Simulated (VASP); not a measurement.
# Nb3Sn: structure and properties in VASP, part 2 of 6

Aim: relax Nb3Sn with PBE, compute its properties on that cell and hold them against experiment. The start is a cell from a database of measured crystal structures.

VASP 6.6.1; PBE; plane waves and PAW (Nb_sv, Sn_d).

Still holding for the runs below: The k-mesh is coarse for a metal.

So far. Step 2 (Relaxing cell and atoms (PBE)): It ends with forces that vanish by symmetry and a pressure of -0.01 GPa. The volume lies +1.8 % from that of the database's start. The relaxed cell has a = 5.314 Å (conventional setting).

## 3. Second relaxation

The basis stayed that of the start cell while the cell moved. A rerun from the cell reached resets it; the error of the finite cutoff stays.

Input file INCAR:

```
SYSTEM = Nb3Sn
PREC = Accurate
ENCUT = 400
EDIFF = 1E-06
NELM = 100
ISMEAR = 1
SIGMA = 0.2
LREAL = .FALSE.
ALGO = Normal
GGA = PE
NBANDS = 65
LASPH = .TRUE.
LORBIT = 11
LWAVE = .FALSE.
LCHARG = .FALSE.
KPAR = 4
IBRION = 2
NSW = 60
ISIF = 3
EDIFFG = -0.01
```

Input file POSCAR:

```
Nb3Sn
1.0
    5.3136309619      0.0000000000      0.0000000000
    0.0000000000      5.3136309619      0.0000000000
    0.0000000000      0.0000000000      5.3136309619
Nb Sn
6 2
Direct
    0.2500000000      0.0000000000      0.5000000000
    0.5000000000      0.7500000000      0.0000000000
    0.7500000000      0.0000000000      0.5000000000
    0.5000000000      0.2500000000      0.0000000000
    0.0000000000      0.5000000000      0.7500000000
    0.0000000000      0.5000000000      0.2500000000
    0.0000000000      0.0000000000      0.0000000000
    0.5000000000      0.5000000000      0.5000000000
```

Input file KPOINTS:

```
Automatic mesh
0
Gamma
5 5 5
0 0 0
```

PAW data sets: Nb_sv and Sn_d (PBE family, release 64).

Launch:

```console
mpirun -np 4 vasp_std
```

Output:

```text
[... set-up lines as in an earlier step ...]
 entering main loop
       N       E                     dE             d eps       ncg     rms          rms(c)
DAV:   1     0.154497793643E+04    0.15450E+04   -0.44613E+04  1373   0.184E+03
DAV:   2     0.162771621911E+03   -0.13822E+04   -0.13483E+04  1316   0.685E+02
DAV:   3    -0.472971172006E+02   -0.21007E+03   -0.20110E+03  1752   0.227E+02
DAV:   4    -0.714232717454E+02   -0.24126E+02   -0.23596E+02  1944   0.689E+01
DAV:   5    -0.733493247270E+02   -0.19261E+01   -0.19119E+01  2352   0.171E+01    0.180E+01
DAV:   6    -0.705928204831E+02    0.27565E+01   -0.83038E+00  1824   0.138E+01    0.592E+00
DAV:   7    -0.703396917462E+02    0.25313E+00   -0.18860E+00  2064   0.638E+00    0.261E+00
DAV:   8    -0.703389476954E+02    0.74405E-03   -0.19855E-01  2080   0.215E+00    0.830E-01
DAV:   9    -0.703399414299E+02   -0.99373E-03   -0.31307E-02  1936   0.938E-01    0.364E-01
DAV:  10    -0.703403787212E+02   -0.43729E-03   -0.56767E-03  1984   0.370E-01    0.467E-02
DAV:  11    -0.703403488219E+02    0.29899E-04   -0.49231E-04  1800   0.123E-01    0.302E-02
DAV:  12    -0.703403348454E+02    0.13976E-04   -0.37515E-05  2288   0.318E-02    0.500E-03
DAV:  13    -0.703403331269E+02    0.17185E-05   -0.20833E-06  1176   0.875E-03    0.271E-03
DAV:  14    -0.703403329533E+02    0.17361E-06   -0.52186E-07  1072   0.527E-03
   1 F= -.70340333E+02 E0= -.70325735E+02  d E =-.703403E+02
 curvature:   0.00 expect dE= 0.000E+00 dE for cont linesearch  0.000E+00
 trial: gam= 0.00000 g(F)=  0.101E-49 g(S)=  0.319E-05 ort = 0.000E+00 (trialstep = 0.100E+01)
 search vector abs. value=  0.319E-05
 reached required accuracy - stopping structural energy minimisation
```

Elapsed: 34 s, on 4 MPI ranks of AMD EPYC 7R43, shared host; peak memory 0.79 GiB; 2.2 min of CPU time.

From OUTCAR (step 3):

```text
  LATTYP: Found a simple cubic cell.
 ALAT       =     5.3136309619

 Found     10 irreducible k-points:

   ENCUT  =  400.0 eV  29.40 Ry    5.42 a.u.   8.67  8.67  8.67*2*pi/ulx,y,z

   NELECT =     106.0000    total number of electrons

 E-fermi :  11.1796

 k-point     1 :       0.0000    0.0000    0.0000
  band No.  band energies     occupation
    ...
     50      10.6643      2.00163
     51      10.6643      2.00163
     52      10.6643      2.00163
     53      11.1454      1.28504
     54      11.1454      1.28504
     55      13.5468     -0.00000
     56      13.5468     -0.00000
     57      13.5468     -0.00000
     58      13.5798     -0.00000
     59      14.5939     -0.00000
    ...

 k-point     2 :       0.2000    0.0000    0.0000
  band No.  band energies     occupation
    ...
     50      10.6362      2.00083
     51      10.7113      2.00456
     52      10.7113      2.00456
     53      11.2068      0.77260
     54      11.2197      0.66833
     55      13.1382     -0.00000
     56      13.4176     -0.00000
     57      13.4176     -0.00000
     58      14.0375     -0.00000
     59      14.1924     -0.00000
    ...

  Total       -0.0132861     -0.0132861     -0.0132861     -0.0000000     -0.0000000      0.0000000
  in kB       -0.1418846     -0.1418846     -0.1418846     -0.0000000     -0.0000000      0.0000000
  external PRESSURE =      -0.1418846 kB  Pullay stress =       0.0000000 kB

  energy-cutoff  :      400.00
  volume of cell :      150.03
      direct lattice vectors                 reciprocal lattice vectors
     5.313630962  0.000000000  0.000000000     0.188195230  0.000000000  0.000000000
     0.000000000  5.313630962  0.000000000     0.000000000  0.188195230  0.000000000
     0.000000000  0.000000000  5.313630962     0.000000000  0.000000000  0.188195230

 POSITION                                       TOTAL-FORCE (eV/Angst)
 -----------------------------------------------------------------------------------
      1.32841      0.00000      2.65682         0.000000      0.000000      0.000000
      2.65682      3.98522      0.00000         0.000000     -0.000000      0.000000
      3.98522      0.00000      2.65682        -0.000000      0.000000     -0.000000
      2.65682      1.32841      0.00000        -0.000000      0.000000      0.000000
      0.00000      2.65682      3.98522        -0.000000     -0.000000     -0.000000
      0.00000      2.65682      1.32841        -0.000000     -0.000000     -0.000000
      0.00000      0.00000      0.00000         0.000000     -0.000000     -0.000000
      2.65682      2.65682      2.65682         0.000000     -0.000000     -0.000000
 -----------------------------------------------------------------------------------
    total drift:                                0.000000      0.000000     -0.000000

  FREE ENERGIE OF THE ION-ELECTRON SYSTEM (eV)
  ---------------------------------------------------
  free  energy   TOTEN  =       -70.3403329533 eV

  energy  without entropy=      -70.2965382912  energy(sigma->0) =      -70.32573473

 total charge
# of ion       s       p       d       tot
------------------------------------------
    1        2.181   5.999   2.511  10.691
    2        2.181   5.999   2.511  10.691
    3        2.181   5.999   2.511  10.691
    4        2.181   5.999   2.511  10.691
    5        2.181   5.999   2.511  10.691
    6        2.181   5.999   2.511  10.691
    7        1.085   1.433  10.050  12.568
    8        1.085   1.433  10.050  12.568
--------------------------------------------------
tot         15.256  38.858  35.167  89.281

[... 6 parts as in an earlier step ...]

[... 6 further parts left out ...]
```

CONTCAR:

```
Nb3Sn
   1.00000000000000
     5.3136309619000004    0.0000000000000000    0.0000000000000000
     0.0000000000000000    5.3136309619000004    0.0000000000000000
     0.0000000000000000    0.0000000000000000    5.3136309619000004
  Nb              Sn
     6     2
Direct
     0.2500000000000000    0.0000000000000000    0.5000000000000000
     0.5000000000000000    0.7500000000000000    0.0000000000000000
     0.7500000000000000    0.0000000000000000    0.5000000000000000
     0.5000000000000000    0.2500000000000000    0.0000000000000000
     0.0000000000000000    0.5000000000000000    0.7500000000000000
     0.0000000000000000    0.5000000000000000    0.2500000000000000
     0.0000000000000000    0.0000000000000000    0.0000000000000000
     0.5000000000000000    0.5000000000000000    0.5000000000000000
```

Little changed from the start: no atom moved by 0.005 Å and no cell edge by 0.1 %.

This step gave:

| Quantity | Value |
| --- | --- |
| free energy (TOTEN) | -70.3403 eV |
| energy at zero smearing | -70.3257 eV |
| pressure | -0.01419 GPa |
| SCF cycles over all ionic steps | 14 |

It ends with forces that vanish by symmetry and a pressure of -0.01 GPa. The volume moved by under 0.01 %: the run met its threshold at the first step.

## 4. Density, ELF and potential (PBE)

A single point on the relaxed cell gives a clean self-consistent state, with density, ELF and potential written out.

INCAR: that of step 3 with these lines changed.

```diff
@@ -14,7 +14,5 @@
 LWAVE = .FALSE.
-LCHARG = .FALSE.
-KPAR = 4
-IBRION = 2
-NSW = 60
-ISIF = 3
-EDIFFG = -0.01
+LCHARG = .TRUE.
+ISIF = 2
+LELF = .TRUE.
+LVHAR = .TRUE.
```

POSCAR is that of step 3.

KPOINTS is that of step 3.

Launch:

```console
mpirun -np 4 vasp_std
```

Output:

```text
[banner, memory and clock lines left out]
running    4 mpi-ranks, on    1 nodes
 distrk:  each k-point on    4 cores,    1 groups
 distr:  one band on    1 cores,    4 groups

 POSCAR found type information on POSCAR NbSn
 POSCAR found :  2 types and       8 ions
 LDA part: xc-table for (Slater+PW92), standard interpolation
|                                                                             |
|           W    W    AA    RRRRR   N    N  II  N    N   GGGG   !!!           |
|           W    W   A  A   R    R  NN   N  II  NN   N  G    G  !!!           |
|           W    W  A    A  R    R  N N  N  II  N N  N  G       !!!           |
|           W WW W  AAAAAA  RRRRR   N  N N  II  N  N N  G  GGG   !            |
|           WW  WW  A    A  R   R   N   NN  II  N   NN  G    G                |
|           W    W  A    A  R    R  N    N  II  N    N   GGGG   !!!           |
|                                                                             |
|     The number of bands has been changed from the values supplied in        |
|     The orbitals not found in the WAVECAR file will be initialized with     |
|     random numbers, which is usually adequate. For correlated               |
|     calculations, however, you should redo the groundstate calculation.     |
|     I found NBANDS = 65. Now, NBANDS = 68.                                  |
|                                                                             |

 POSCAR, INCAR and KPOINTS ok, starting setup
 FFT: planning ... GRIDC
 FFT: planning ... GRID_SOFT
 FFT: planning ... GRID
 WAVECAR not read
 entering main loop
       N       E                     dE             d eps       ncg     rms          rms(c)
DAV:   1     0.154346908442E+04    0.15435E+04   -0.44424E+04  1412   0.177E+03
DAV:   2     0.160641436889E+03   -0.13828E+04   -0.13415E+04  1376   0.642E+02
DAV:   3    -0.474029112323E+02   -0.20804E+03   -0.19804E+03  1840   0.217E+02
DAV:   4    -0.715253803196E+02   -0.24122E+02   -0.23525E+02  2032   0.663E+01
DAV:   5    -0.733652706141E+02   -0.18399E+01   -0.18247E+01  2488   0.163E+01    0.180E+01
DAV:   6    -0.705974644579E+02    0.27678E+01   -0.80486E+00  1912   0.132E+01    0.592E+00
DAV:   7    -0.703398224063E+02    0.25764E+00   -0.17945E+00  2160   0.609E+00    0.256E+00
DAV:   8    -0.703393155921E+02    0.50681E-03   -0.19676E-01  2184   0.211E+00    0.704E-01
DAV:   9    -0.703400031425E+02   -0.68755E-03   -0.32127E-02  2064   0.917E-01    0.351E-01
DAV:  10    -0.703403856916E+02   -0.38255E-03   -0.50855E-03  2120   0.338E-01    0.480E-02
DAV:  11    -0.703403477273E+02    0.37964E-04   -0.39117E-04  1912   0.108E-01    0.281E-02
DAV:  12    -0.703403343655E+02    0.13362E-04   -0.33405E-05  2416   0.299E-02    0.424E-03
DAV:  13    -0.703403331683E+02    0.11972E-05   -0.16933E-06  1288   0.770E-03    0.236E-03
DAV:  14    -0.703403329730E+02    0.19535E-06   -0.49722E-07  1192   0.485E-03
   1 F= -.70340333E+02 E0= -.70325735E+02  d E =-.437954E-01
```

The job ended after 30 s (4 MPI ranks; peak memory 0.45 GiB).

OUTCAR, selected parts (step 4):

```text
 Found     10 irreducible k-points:

   k-points           NKPTS =     10   k-points in BZ     NKDIM =     10   number of bands    NBANDS=     68

   NELECT =     106.0000    total number of electrons

 E-fermi :  11.1796

 k-point     1 :       0.0000    0.0000    0.0000
  band No.  band energies     occupation
    ...
     50      10.6642      2.00163
     51      10.6642      2.00163
     52      10.6642      2.00163
     53      11.1454      1.28507
     54      11.1454      1.28507
     55      13.5468     -0.00000
     56      13.5468     -0.00000
     57      13.5468     -0.00000
     58      13.5798     -0.00000
     59      14.5914     -0.00000
    ...

 k-point     2 :       0.2000    0.0000    0.0000
  band No.  band energies     occupation
    ...
     50      10.6362      2.00083
     51      10.7113      2.00456
     52      10.7113      2.00456
     53      11.2068      0.77263
     54      11.2197      0.66835
     55      13.1382     -0.00000
     56      13.4176     -0.00000
     57      13.4176     -0.00000
     58      14.0372     -0.00000
     59      14.1884     -0.00000
    ...

  Total       -0.0111789     -0.0111789     -0.0111789     -0.0000000     -0.0000000      0.0000000
  in kB       -0.1193808     -0.1193808     -0.1193808     -0.0000000     -0.0000000      0.0000000
  external PRESSURE =      -0.1193808 kB  Pullay stress =       0.0000000 kB

 POSITION                                       TOTAL-FORCE (eV/Angst)
 -----------------------------------------------------------------------------------
      1.32841      0.00000      2.65682        -0.000000      0.000000      0.000000
      2.65682      3.98522      0.00000         0.000000      0.000000      0.000000
      3.98522      0.00000      2.65682         0.000000      0.000000      0.000000
      2.65682      1.32841      0.00000         0.000000     -0.000000     -0.000000
      0.00000      2.65682      3.98522        -0.000000     -0.000000      0.000000
      0.00000      2.65682      1.32841        -0.000000     -0.000000     -0.000000
      0.00000      0.00000      0.00000         0.000000     -0.000000      0.000000
      2.65682      2.65682      2.65682         0.000000     -0.000000      0.000000
 -----------------------------------------------------------------------------------
    total drift:                                0.000000      0.000000     -0.000000

  FREE ENERGIE OF THE ION-ELECTRON SYSTEM (eV)
  ---------------------------------------------------
  free  energy   TOTEN  =       -70.3403329730 eV

  energy  without entropy=      -70.2965376156  energy(sigma->0) =      -70.32573452

[... 10 parts as in an earlier step ...]

[... 4 further parts left out ...]
```

Numbers from this step:

* SCF cycles: 14
* bands: 68
* pressure: -0.01194 GPa

Valence electrons inside each PAW sphere by angular momentum. Sphere charges, by row:

| atom | s (e) | p (e) | d (e) | tot (e) |
| --- | --- | --- | --- | --- |
| Nb1 | 2.181 | 5.999 | 2.511 | 10.69 |
| Nb2 | 2.181 | 5.999 | 2.511 | 10.69 |
| Nb3 | 2.181 | 5.999 | 2.511 | 10.69 |
| Nb4 | 2.181 | 5.999 | 2.511 | 10.69 |
| Nb5 | 2.181 | 5.999 | 2.511 | 10.69 |
| Nb6 | 2.181 | 5.999 | 2.511 | 10.69 |
| Sn7 | 1.085 | 1.433 | 10.05 | 12.57 |
| Sn8 | 1.085 | 1.433 | 10.05 | 12.57 |

ELF in the ac plane at fractional y = 0.000, with atoms of Nb and Sn within 0.2 Å of it. It is the smooth field of the valence electrons, not physical close to the nuclei.

Ten even steps from '_' (0.07) to '@' (0.71), each cell a mean:
```
__..==++++==--------==++++--__
::==++++**++========++**++++--
++++====++++********++++====++
++==::..::--++##**==::..::--==
==::..----::--++==::::--::..--
----**@@@@**------==%%@@%%++::
--**@@@@@@@@**--==%%@@@@@@%%==
--**@@@@@@@@**--==%%@@@@@@%%==
--==%%@@@@%%==----**@@@@@@**--
--..--**##==::==--::++##++::::
++--......::==****--......::==
++====--==++**##**++==----====
==++==++**++++++++++****++++==
__::++++**==========++++++==..
..__==++++----------==++++::__
```
Columns run along a (5.3 Å), rows up along c (5.3 Å). Atoms in or near the plane, at fractional coordinates: Nb at (0.25, 0.50), Nb at (0.75, 0.50), Sn at (0.00, 0.00).

Electrostatic potential energy in the ac plane at fractional y = 0.000, with atoms of Nb and Sn within 0.2 Å of it. With pseudopotentials it is smooth inside the atoms' cores, unlike the true potential.

Values in eV, 15 rows by 15 columns, each cell a mean:
```
-78 -72 -37  -6   0  -1  -3  -4  -4  -2   0  -1 -16 -55 -78
-61 -45 -17  -2   1   1   0  -1  -1   0   1   0  -6 -29 -55
-19 -12  -3   0   1   2   2   1   1   2   2   1  -1  -6 -16
 -2  -2  -2  -3  -2   0   1   2   2   1  -1  -2  -3  -2  -2
 -1  -3  -9 -18 -18  -9  -2   1   0  -4 -14 -19 -15  -6  -2
 -3 -12 -36 -54 -55 -37 -12  -2  -4 -22 -48 -56 -48 -25  -5
 -5 -24 -56 -72 -73 -57 -25  -6 -10 -40 -67 -74 -67 -43 -12
 -6 -27 -59 -75 -76 -61 -28  -7 -12 -43 -70 -77 -70 -46 -13
 -4 -18 -47 -64 -65 -48 -18  -4  -7 -31 -58 -66 -58 -34  -8
 -1  -6 -21 -35 -36 -21  -5  -1  -2 -10 -30 -37 -30 -13  -3
 -1  -2  -4  -6  -5  -2   0   2   1  -1  -4  -6  -5  -3  -1
 -7  -4  -2  -1   0   1   2   2   2   2   1   0  -1  -3  -6
-43 -28  -9  -1   1   1   1   0   0   1   2   1  -3 -17 -37
-75 -64 -28  -4   0   0  -2  -3  -3  -1   1  -1 -11 -45 -72
-78 -75 -43  -7  -1  -1  -4  -5  -4  -2   0  -2 -19 -61 -78
```
Columns run along a (5.3 Å; values clipped at the 3rd and 97th percentile), rows up along c (5.3 Å). Atoms in or near the plane, at fractional coordinates: Nb at (0.25, 0.50), Nb at (0.75, 0.50), Sn at (0.00, 0.00).

Valence density in the ac plane at fractional y = 0.000, with atoms of Nb and Sn within 0.2 Å of it. It is the smooth field of the valence electrons, not physical close to the nuclei.

Ten even steps from '_' (0 e/Å³) to '@' (11 e/Å³), each cell a mean:
```
##==..____________________::**
::..________________________::
______________________________
______________________________
______________________________
____..::::..________..::..____
____::++++::______..==++==..__
____--++++--______..==**==::__
____..----..________::==--..__
______....____________..______
______________________________
______________________________
..__________________________..
++::______________________..==
@@++..____________________::##
```
Columns run along a (5.3 Å), rows up along c (5.3 Å). Atoms in or near the plane, at fractional coordinates: Nb at (0.25, 0.50), Nb at (0.75, 0.50), Sn at (0.00, 0.00).

In this run the pressure is -0.01 GPa, small enough to go on.

[end of part 2 of 6]

[Lines on the potential files, build, host, timing and source positions are cut from VASP's logs without a mark.]

[Logs are printed without paths, hosts, clocks, repeated set-up lines and the standing remarks that a program may print on its own settings, such as how far it seeks lower states.]

[Hosts, paths, dates, database ids (printed as entryN), source tags and the programs' standing remarks are cut or masked in the printed files.]

[A measured line is paired with the nearest computed mode of its activity, which favours agreement.]

[In band tables of VASP the shares of atoms and orbitals are scaled to a sum of 1 inside the atoms' spheres.]
